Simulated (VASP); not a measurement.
# Tl7Se8 (a cell with a defect) in VASP: further runs

Runs on Tl7Se8 (a cell with a defect). Level: PBEsol. Tasks: single point, molecular dynamics.

Program: VASP 6.6.1. These are calculated values, not measurements. Logs are shortened: lines on timing, memory, paths and dates and some standing lists are left out, and cuts for length are marked.

## 1. The cell of the first run

The cell holds a defect, 15 atoms: a = 8.236 Å, b = 8.236 Å, c = 7.150 Å, α = 90.00°, β = 90.00°, γ = 90.00°.

## 2. Single point, PBEsol

INCAR reads:

```
PREC     = Accurate       # precision mode
ENCUT    = 520            # plane-wave cutoff, eV
EDIFF    = 1E-6           # SCF threshold, eV
ISMEAR   = -1             # smearing method
SIGMA    = 0.05           # smearing width, eV
LREAL    = Auto         
LASPH    = T              # aspherical terms in the spheres
NELM     = 80             # most SCF steps
ALGO     = Normal         # electronic algorithm
ISIF     = 2              # what is computed and relaxed
LWAVE    = F              # write WAVECAR
LCHARG   = T              # write CHGCAR
GGA      = PS             # functional
LELF     = T              # ELF
LVHAR    = T            
NBANDS   = 82             # bands
NELECT   = 140.0
```

KPOINTS reads:

```
regular mesh
0
Gamma
  1 1 1
```

POSCAR reads:

```
Tl7Se8
1.0
    8.2357210000      0.0000000000      0.0000000000
    0.0000000000      8.2357210000      0.0000000000
    0.0000000000      0.0000000000      7.1496130000
Tl Se
7 8
Direct
    0.0120693744      0.0069453543      0.7975676446
   -0.0147042378      0.0163798652      0.3002959741
   -0.0449748116      0.4778695150      0.2281801826
    0.4239458816      0.0013720717      0.2729937970
    0.5353872478      0.4703534760      0.7561248420
    0.5060394834      0.0623017705      0.7623069948
   -0.0539843445      0.5094393071      0.7698178908
    0.6664383118      0.1766694136      0.0578073247
    0.0972106753      0.2968288994      0.0051890921
    0.2676025572      0.1598645704      0.5281404742
    0.8128128673      0.3293579275      0.4964604378
    0.0290077821      0.7378103265      0.5239864032
    0.6113490246      0.8382144077      0.5298748338
    0.7735084761      0.6585822905      0.0297498620
    0.3337412717      0.8171840693      0.0060422851
```

Potentials or basis: VASP PAW PBE potentials, release 64 (Tl_d, Se).

Run with:

```sh
$ cat potpaw_PBE.64/Tl_d/POTCAR potpaw_PBE.64/Se/POTCAR > POTCAR
$ mpirun -np 1 vasp_gam > vasp.out
```

OUTCAR:

```text
PREC = Accurate
   ENCUT = 520
   EDIFF = 1E-6
   ISMEAR = -1
   LREAL = Auto
   LASPH = T
   NELM = 80
   ISIF = 2
   GGA = PS
   NELECT = 140.0

 ion  position               nearest neighbor table
   1  0.012  0.007  0.798-   9 2.90  12 2.96  10 3.12  15 3.42   2 3.56   2 3.60   6 4.10   7 4.14

   2  0.985  0.016  0.300-  12 2.82  10 3.08  11 3.26   9 3.26   8 3.41   1 3.56   1 3.60   4 3.62
                             3 3.84
   3  0.955  0.478  0.228-   9 2.48  14 2.54  11 2.56  12 3.07   7 3.29   2 3.84   7 3.88
   4  0.424  0.001  0.273-  15 2.55  10 2.59  13 2.75   8 2.91   6 3.60   2 3.62   6 3.75
   5  0.535  0.470  0.756-  11 3.16  14 3.17   6 3.37   7 3.40   8 3.42
   6  0.506  0.062  0.762-  13 2.63   8 2.66  10 2.70  15 3.02   5 3.37   4 3.60   4 3.75   1 4.10

   7  0.946  0.509  0.770-  14 2.64  12 2.66  11 2.69   9 2.73   3 3.29   5 3.40   3 3.88   1 4.14

   8  0.666  0.177  0.058-   6 2.66   4 2.91   2 3.41   5 3.42
   9  0.097  0.297  0.005-   3 2.48   7 2.73   1 2.90   2 3.26
  10  0.268  0.160  0.528-   4 2.59   6 2.70   2 3.08   1 3.12
  11  0.813  0.329  0.496-   3 2.56   7 2.69   5 3.16   2 3.26
  12  0.029  0.738  0.524-   7 2.66   2 2.82   1 2.96   3 3.07
  13  0.611  0.838  0.530-   6 2.63   4 2.75
  14  0.774  0.659  0.030-   3 2.54   7 2.64   5 3.17
  15  0.334  0.817  0.006-   4 2.55   6 3.02   1 3.42

  LATTYP: Found a simple tetragonal cell.
 ALAT       =     8.2357210000
 C/A-ratio  =     0.8681222931

  Lattice vectors:

 A1 = (   8.2357210000,   0.0000000000,   0.0000000000)
 A2 = (   0.0000000000,   8.2357210000,   0.0000000000)
 A3 = (   0.0000000000,   0.0000000000,   7.1496130000)

Analysis of symmetry for initial positions (statically):
=====================================================================
 Subroutine PRICEL returns:
 Original cell was already a primitive cell.

 Routine SETGRP: Setting up the symmetry group for a
 simple tetragonal supercell.

 Subroutine GETGRP returns: Found  1 space group operations
 (whereof  1 operations were pure point group operations)
 out of a pool of 16 trial point group operations.

The static configuration has the point symmetry C_1 .

Analysis of symmetry for dynamics (positions and initial velocities):
=====================================================================
 Subroutine PRICEL returns:
 Original cell was already a primitive cell.

 Routine SETGRP: Setting up the symmetry group for a
 simple tetragonal supercell.

 Subroutine GETGRP returns: Found  1 space group operations
 (whereof  1 operations were pure point group operations)
 out of a pool of 16 trial point group operations.

The dynamic configuration has the point symmetry C_1 .

 Subroutine INISYM returns: Found  1 space group operations
 (whereof  1 operations are pure point group operations),
 and found     1 'primitive' translations

----------------------------------------------------------------------------------------

                                     Primitive cell

  volume of cell :     484.9375

  direct lattice vectors                    reciprocal lattice vectors
     8.235721000  0.000000000  0.000000000     0.121422277  0.000000000  0.000000000
     0.000000000  8.235721000  0.000000000     0.000000000  0.121422277  0.000000000
     0.000000000  0.000000000  7.149613000     0.000000000  0.000000000  0.139867710

  length of vectors
     8.235721000  8.235721000  7.149613000     0.121422277  0.121422277  0.139867710

  position of ions in fractional coordinates (direct lattice)
     0.012069374  0.006945354  0.797567645
     0.985295762  0.016379865  0.300295974
     0.955025188  0.477869515  0.228180183
     0.423945882  0.001372072  0.272993797
     0.535387248  0.470353476  0.756124842
     0.506039483  0.062301770  0.762306995
     0.946015655  0.509439307  0.769817891
     0.666438312  0.176669414  0.057807325
     0.097210675  0.296828899  0.005189092
     0.267602557  0.159864570  0.528140474
     0.812812867  0.329357927  0.496460438
     0.029007782  0.737810326  0.523986403
     0.611349025  0.838214408  0.529874834
     0.773508476  0.658582291  0.029749862
     0.333741272  0.817184069  0.006042285

  ion indices of the primitive-cell ions
   primitive index   ion index
                 1           1
                 2           2
                 3           3
                 4           4
                 5           5
                 6           6
                 7           7
                 8           8
                 9           9
                10          10
                11          11
                12          12
                13          13
                14          14
                15          15

----------------------------------------------------------------------------------------

 KPOINTS: regular mesh

Automatic generation of k-mesh.
 Grid dimensions read from file:
 generate k-points for:    1    1    1

 Generating k-lattice:

  Cartesian coordinates                     Fractional coordinates (reciprocal lattice)
     0.121422277  0.000000000  0.000000000     1.000000000  0.000000000  0.000000000
     0.000000000  0.121422277  0.000000000     0.000000000  1.000000000  0.000000000
     0.000000000  0.000000000  0.139867710     0.000000000  0.000000000  1.000000000

  Length of vectors
     0.121422277  0.121422277  0.139867710

  Shift w.r.t. Gamma in fractional coordinates (k-lattice)
     0.000000000  0.000000000  0.000000000

 Subroutine IBZKPT returns following result:
 ===========================================

 Found      1 irreducible k-points:

 Following reciprocal coordinates:
            Coordinates               Weight
  0.000000  0.000000  0.000000      1.000000
   k-points           NKPTS =      1   k-points in BZ     NKDIM =      1   number of bands    NBANDS=     82
   number of dos      NEDOS =    301   number of ions     NIONS =     15
   total plane-waves  NPLWV = 221184
   dimension x,y,z NGX =    64 NGY =   64 NGZ =   54
   dimension x,y,z NGXF=   128 NGYF=  128 NGZF=  108
   ions per type =               7   8
   NGX,Y,Z   is equivalent  to a cutoff of  12.92, 12.92, 12.56 a.u.
   NGXF,Y,Z  is equivalent  to a cutoff of  25.84, 25.84, 25.11 a.u.
 SYSTEM =  unknown system
   PREC   = accura    normal or accurate (medium, high low for compatibility)
   ISTART =      0    job   : 0-new  1-cont  2-samecut
   ICHARG =      2    charge: 1-file 2-atom 10-const
   ISPIN  =      1    spin polarized calculation?
   LNONCOLLINEAR =      F non collinear calculations
   LSORBIT =      F    spin-orbit coupling
   LASPH  =      T    aspherical Exc in radial PAW
   ENCUT  =  520.0 eV  38.22 Ry    6.18 a.u.  15.31 15.31 13.29*2*pi/ulx,y,z
   NELM   =     80;   NELMIN=  2; NELMDL= -5     # of ELM steps
   EDIFF  = 0.1E-05   stopping-criterion for ELM
   LREAL  =      T    real-space projection
   EDIFFG = 0.1E-04   stopping-criterion for IOM
   NSW    =      0    number of steps for IOM
   IBRION =     -1    ionic relax: 0-MD 1-quasi-New 2-CG
   NFREE  =      0    steps in history (QN), initial steepest desc. (CG)
   ISIF   =      2    stress and relaxation
   ISYM   =      2    0-nonsym 1-usesym 2-fastsym
   POTIM  = 0.5000    time-step for ionic-motion
   TEBEG  =    0.0;   TEEND  =   0.0 temperature during run
   PSTRESS=    0.0 pullay stress
   NELECT =     140.0000    total number of electrons
   NUPDOWN=      -1.0000    fix difference up-down
   EMIN   =  10.00;   EMAX   =-10.00  energy-range for DOS
   EFERMI =   0.00;   METHOD = LEGACY
   ISMEAR =    -1;   SIGMA  =   0.05  broadening in eV -4-tet -1-fermi 0-gaus
   EFERMI_NEDOS =   21; number of points for ismear=-14 and -15
   IALGO  =     38    algorithm
   IMIX   =      4    mixing-type and parameters
     AMIX     =   0.40;   BMIX     =  1.00
     AMIX_MAG =   1.60;   BMIX_MAG =  1.00
  volume/ion in A,a.u.               =      32.33       218.17
  Fermi-wavevector in a.u.,A,eV,Ry     =   1.081988  2.044660 15.928299  1.170697
  Thomas-Fermi vector in A             =   2.218018
   LORBIT       =      0    0 simple, 1 ext, 2 COOP (PROOUT), +10 PAW based schemes
   GGA     = PS    functional components
   LHFCALC =     F    Hartree Fock is set to
   AEXX    =    0.0000 exact exchange contribution
   IVDW    =     0    specifies the selected vdW correction
   LEPSILON=     F    determine dielectric tensor
   LRPA    =     F    only Hartree local field effects (RPA)
 non-spin polarized calculation
  energy-cutoff  :      520.00
  volume of cell :      484.94
 maximum number of plane-waves:      6580
 NGX is ok and might be reduce to    64
   NGX = 31   NGY = 31   NGZ = 27

 number of electron     139.9999991 magnetization

 Free energy of the ion-electron system (eV)
  ---------------------------------------------------
  ext. energy  EPLUGINS =         0.00000000
  ---------------------------------------------------
  free energy    TOTEN  =       -48.17724319 eV

  energy without entropy =      -48.17714986  energy(sigma->0) =      -48.17719652

 E-fermi :   3.2223     XC(G=0):  -8.8103

 val. band max:        2.7183782047   @ k =   0.0000   0.0000   0.0000
 cond. band min:       3.7260347105   @ k =   0.0000   0.0000   0.0000
 fundamental gap:      1.0076565058
 Fermi energy:         3.2222578998

 k-point     1 :       0.0000    0.0000    0.0000
  band No.  band energies     occupation
      1     -10.9893      2.00000
      2     -10.6080      2.00000
      3     -10.4962      2.00000
      4     -10.2776      2.00000
      5      -9.9779      2.00000
      6      -9.8573      2.00000
[... 74 lines left out ...]
     81       6.8535      0.00000
     82       6.8968      0.00000

------------------------ aborting loop because EDIFF is reached ----------------------------------------

  FORCE on cell =-STRESS in cart. coord.  units (eV):
  Direction    XX          YY          ZZ          XY          YZ          ZX
  --------------------------------------------------------------------------------------
  -------------------------------------------------------------------------------------
  Total       12.6193337      9.2371213      4.2946066     -1.3528727      1.9532358     -1.2929381
  in kB       41.6928151     30.5183778     14.1888822     -4.4697345      6.4532646     -4.2717175
  external PRESSURE =      28.8000250 kB  Pullay stress =       0.0000000 kB

 VOLUME and BASIS-vectors are now :
 -----------------------------------------------------------------------------
  energy-cutoff  :      520.00
  volume of cell :      484.94
      direct lattice vectors                 reciprocal lattice vectors
     8.235721000  0.000000000  0.000000000     0.121422277  0.000000000  0.000000000
     0.000000000  8.235721000  0.000000000     0.000000000  0.121422277  0.000000000
     0.000000000  0.000000000  7.149613000     0.000000000  0.000000000  0.139867710

 POSITION                                       TOTAL-FORCE (eV/Angst)
 -----------------------------------------------------------------------------------
      0.09940      0.05720      5.70230        -0.104747     -0.486057      0.047204
      8.11462      0.13490      2.14700        -0.322287      0.064398     -0.433798
      7.86532      3.93560      1.63140         0.130042      1.389384      1.739406
      3.49150      0.01130      1.95180         1.026637     -0.380800     -0.124537
      4.40930      3.87370      5.40600        -0.219221      0.621781      0.067085
      4.16760      0.51310      5.45020         0.057534     -1.175645      0.755925
      7.79112      4.19560      5.50390         0.395735      0.170699     -0.436069
      5.48860      1.45500      0.41330        -0.878396     -0.464285      0.070128
      0.80060      2.44460      0.03710         1.279861     -0.215664     -0.520478
      2.20390      1.31660      3.77600        -0.439414      0.504052      0.072582
      6.69410      2.71250      3.54950        -0.475027     -1.122702      0.594311
      0.23890      6.07640      3.74630         0.714507     -0.557208     -0.554783
      5.03490      6.90330      3.78840         0.024947      0.520924     -0.441537
      6.37040      5.42390      0.21270        -0.603504      0.644250     -0.338107
      2.74860      6.73010      0.04320        -0.586668      0.486872     -0.497331
 -----------------------------------------------------------------------------------
    total drift:                               -0.016683     -0.016723      0.002106

  FREE ENERGIE OF THE ION-ELECTRON SYSTEM (eV)
  ---------------------------------------------------
  free  energy   TOTEN  =       -48.1772431865 eV

  energy  without entropy=      -48.1771498632  energy(sigma->0) =      -48.17719652
```

Wall time 42 s (1 thread of AMD EPYC 9R45 (Zen 5), shared host); peak memory 0.42 GiB.

Results:

```
Free energy   : -48.1772 eV
Largest force : 2.230 eV/Å
```

Forces in eV/Å, atoms in the order of the input:
```
Tl  -0.105 -0.486  0.047
Tl  -0.322  0.064 -0.434
Tl   0.130  1.389  1.739
Tl   1.027 -0.381 -0.125
Tl  -0.219  0.622  0.067
Tl   0.058 -1.176  0.756
Tl   0.396  0.171 -0.436
Se  -0.878 -0.464  0.070
Se   1.280 -0.216 -0.520
Se  -0.439  0.504  0.073
Se  -0.475 -1.123  0.594
Se   0.715 -0.557 -0.555
Se   0.025  0.521 -0.442
Se  -0.604  0.644 -0.338
Se  -0.587  0.487 -0.497
```

Caveat: the k points lie up to 0.88 Å⁻¹ apart, too coarse for converged energies, forces and pressures; the cell carries a net charge on a neutralising background, which shifts energy and pressure; the cell is charged against a uniform background, so pressure and absolute levels hang on convention; the atoms stand as in a frame of molecular dynamics; the PAW data sets were made with another functional, which shifts forces and pressure a little; spin-orbit coupling is left out, which moves the levels of the heavy elements.

## 3. Single point, PBEsol

INCAR reads:

```
SYSTEM = Tl7Se8
ALGO     = Normal         ! electronic algorithm
EDIFF    = 1E-7           ! SCF threshold, eV
ENCUT    = 520            ! plane-wave cutoff, eV
GGA      = PS             ! functional
ISIF     = 2              ! what is computed and relaxed
ISMEAR   = -1             ! smearing method
LASPH    = .TRUE.         ! aspherical terms in the spheres
LCHARG   = .FALSE.        ! write CHGCAR
LREAL    = Auto         
LWAVE    = .FALSE.        ! write WAVECAR
NBANDS   = 82             ! bands
NELECT   = 140.0        
NELM     = 100            ! most SCF steps
PREC     = Accurate       ! precision mode
SIGMA    = 0.05           ! smearing width, eV
```

KPOINTS reads:

```
k-points
0
G
  1 1 1
  0 0 0
```

POSCAR reads:

```
Tl7Se8
1.0
    8.2357210000      0.0000000000      0.0000000000
    0.0000000000      8.2357210000      0.0000000000
    0.0000000000      0.0000000000      7.1496130000
Tl Se
7 8
Direct
   -0.0419392546      0.0158213227      0.7750069829
    0.0135021572      0.0045533354      0.2091581740
   -0.0226088281      0.4597047423      0.2942117287
    0.4510837606     -0.0744561405      0.3057787883
    0.4420013743      0.4721019568      0.7870495928
    0.4461540161     -0.0222445612      0.7850774580
   -0.0479375151      0.5437289583      0.8111767728
    0.5517913975      0.1477587694      0.0652762604
    0.1370128978      0.2895192783      0.0368691284
    0.2729208530      0.0932158824      0.5070344367
    0.8375344429      0.2789312557      0.5244759402
    0.0365238210      0.6984573664      0.5113563489
    0.6808389939      0.8644537619      0.5412320919
    0.7847278945      0.6645562665      0.0851514620
    0.2777048907      0.7989950121      0.0030910764
```

Potentials or basis: VASP PAW PBE potentials, release 64 (Tl_d, Se).

Run with:

```sh
$ cat potpaw_PBE.64/Tl_d/POTCAR potpaw_PBE.64/Se/POTCAR > POTCAR
$ mpirun -np 1 vasp_gam > vasp.out
```

Run time: 42 s. Hardware: 1 thread of AMD EPYC 9R45 (Zen 5), shared host; peak memory 0.43 GiB.

The run converged. Its results:

```
Free energy   : -48.0790 eV
Largest force : 2.334 eV/Å
```

Forces on the atoms (eV/Å):
```
Tl   0.053  0.040 -0.335
Tl  -0.632 -0.499  0.812
Tl   0.039 -0.033 -0.949
Tl   0.765 -0.735 -1.657
Tl   0.062 -0.127  0.216
Tl   1.012  0.140 -0.425
Tl  -0.106 -1.138 -0.103
Se   1.123  0.854 -0.312
Se  -0.502  1.268 -0.585
Se  -1.799  1.043  1.060
Se  -0.252 -0.465  0.984
Se   1.449  1.135  0.373
Se  -0.555 -0.136  0.382
Se  -0.287 -0.252 -0.292
Se  -0.369 -1.094  0.832
```

Levels at points of the mesh, in eV from the Fermi level:
| k point | band 67 | band 68 | band 69 | band 70 | band 71 | band 72 | band 73 | band 74 |
| --- | --- | --- | --- | --- | --- | --- | --- | --- |
| (0.00, 0.00, 0.00) | -1.20 | -0.99 | -0.77 | -0.51 | 0.51 | 1.18 | 1.35 | 1.67 |

Caveat: the k points lie up to 0.88 Å⁻¹ apart, too coarse for converged energies, forces and pressures; the cell carries a net charge on a neutralising background, which shifts energy and pressure; the cell is charged against a uniform background, so pressure and absolute levels hang on convention; the atoms stand as in a frame of molecular dynamics; the PAW data sets were made with another functional, which shifts forces and pressure a little; spin-orbit coupling is left out, which moves the levels of the heavy elements.

(Part 1 of 2 ends here.)
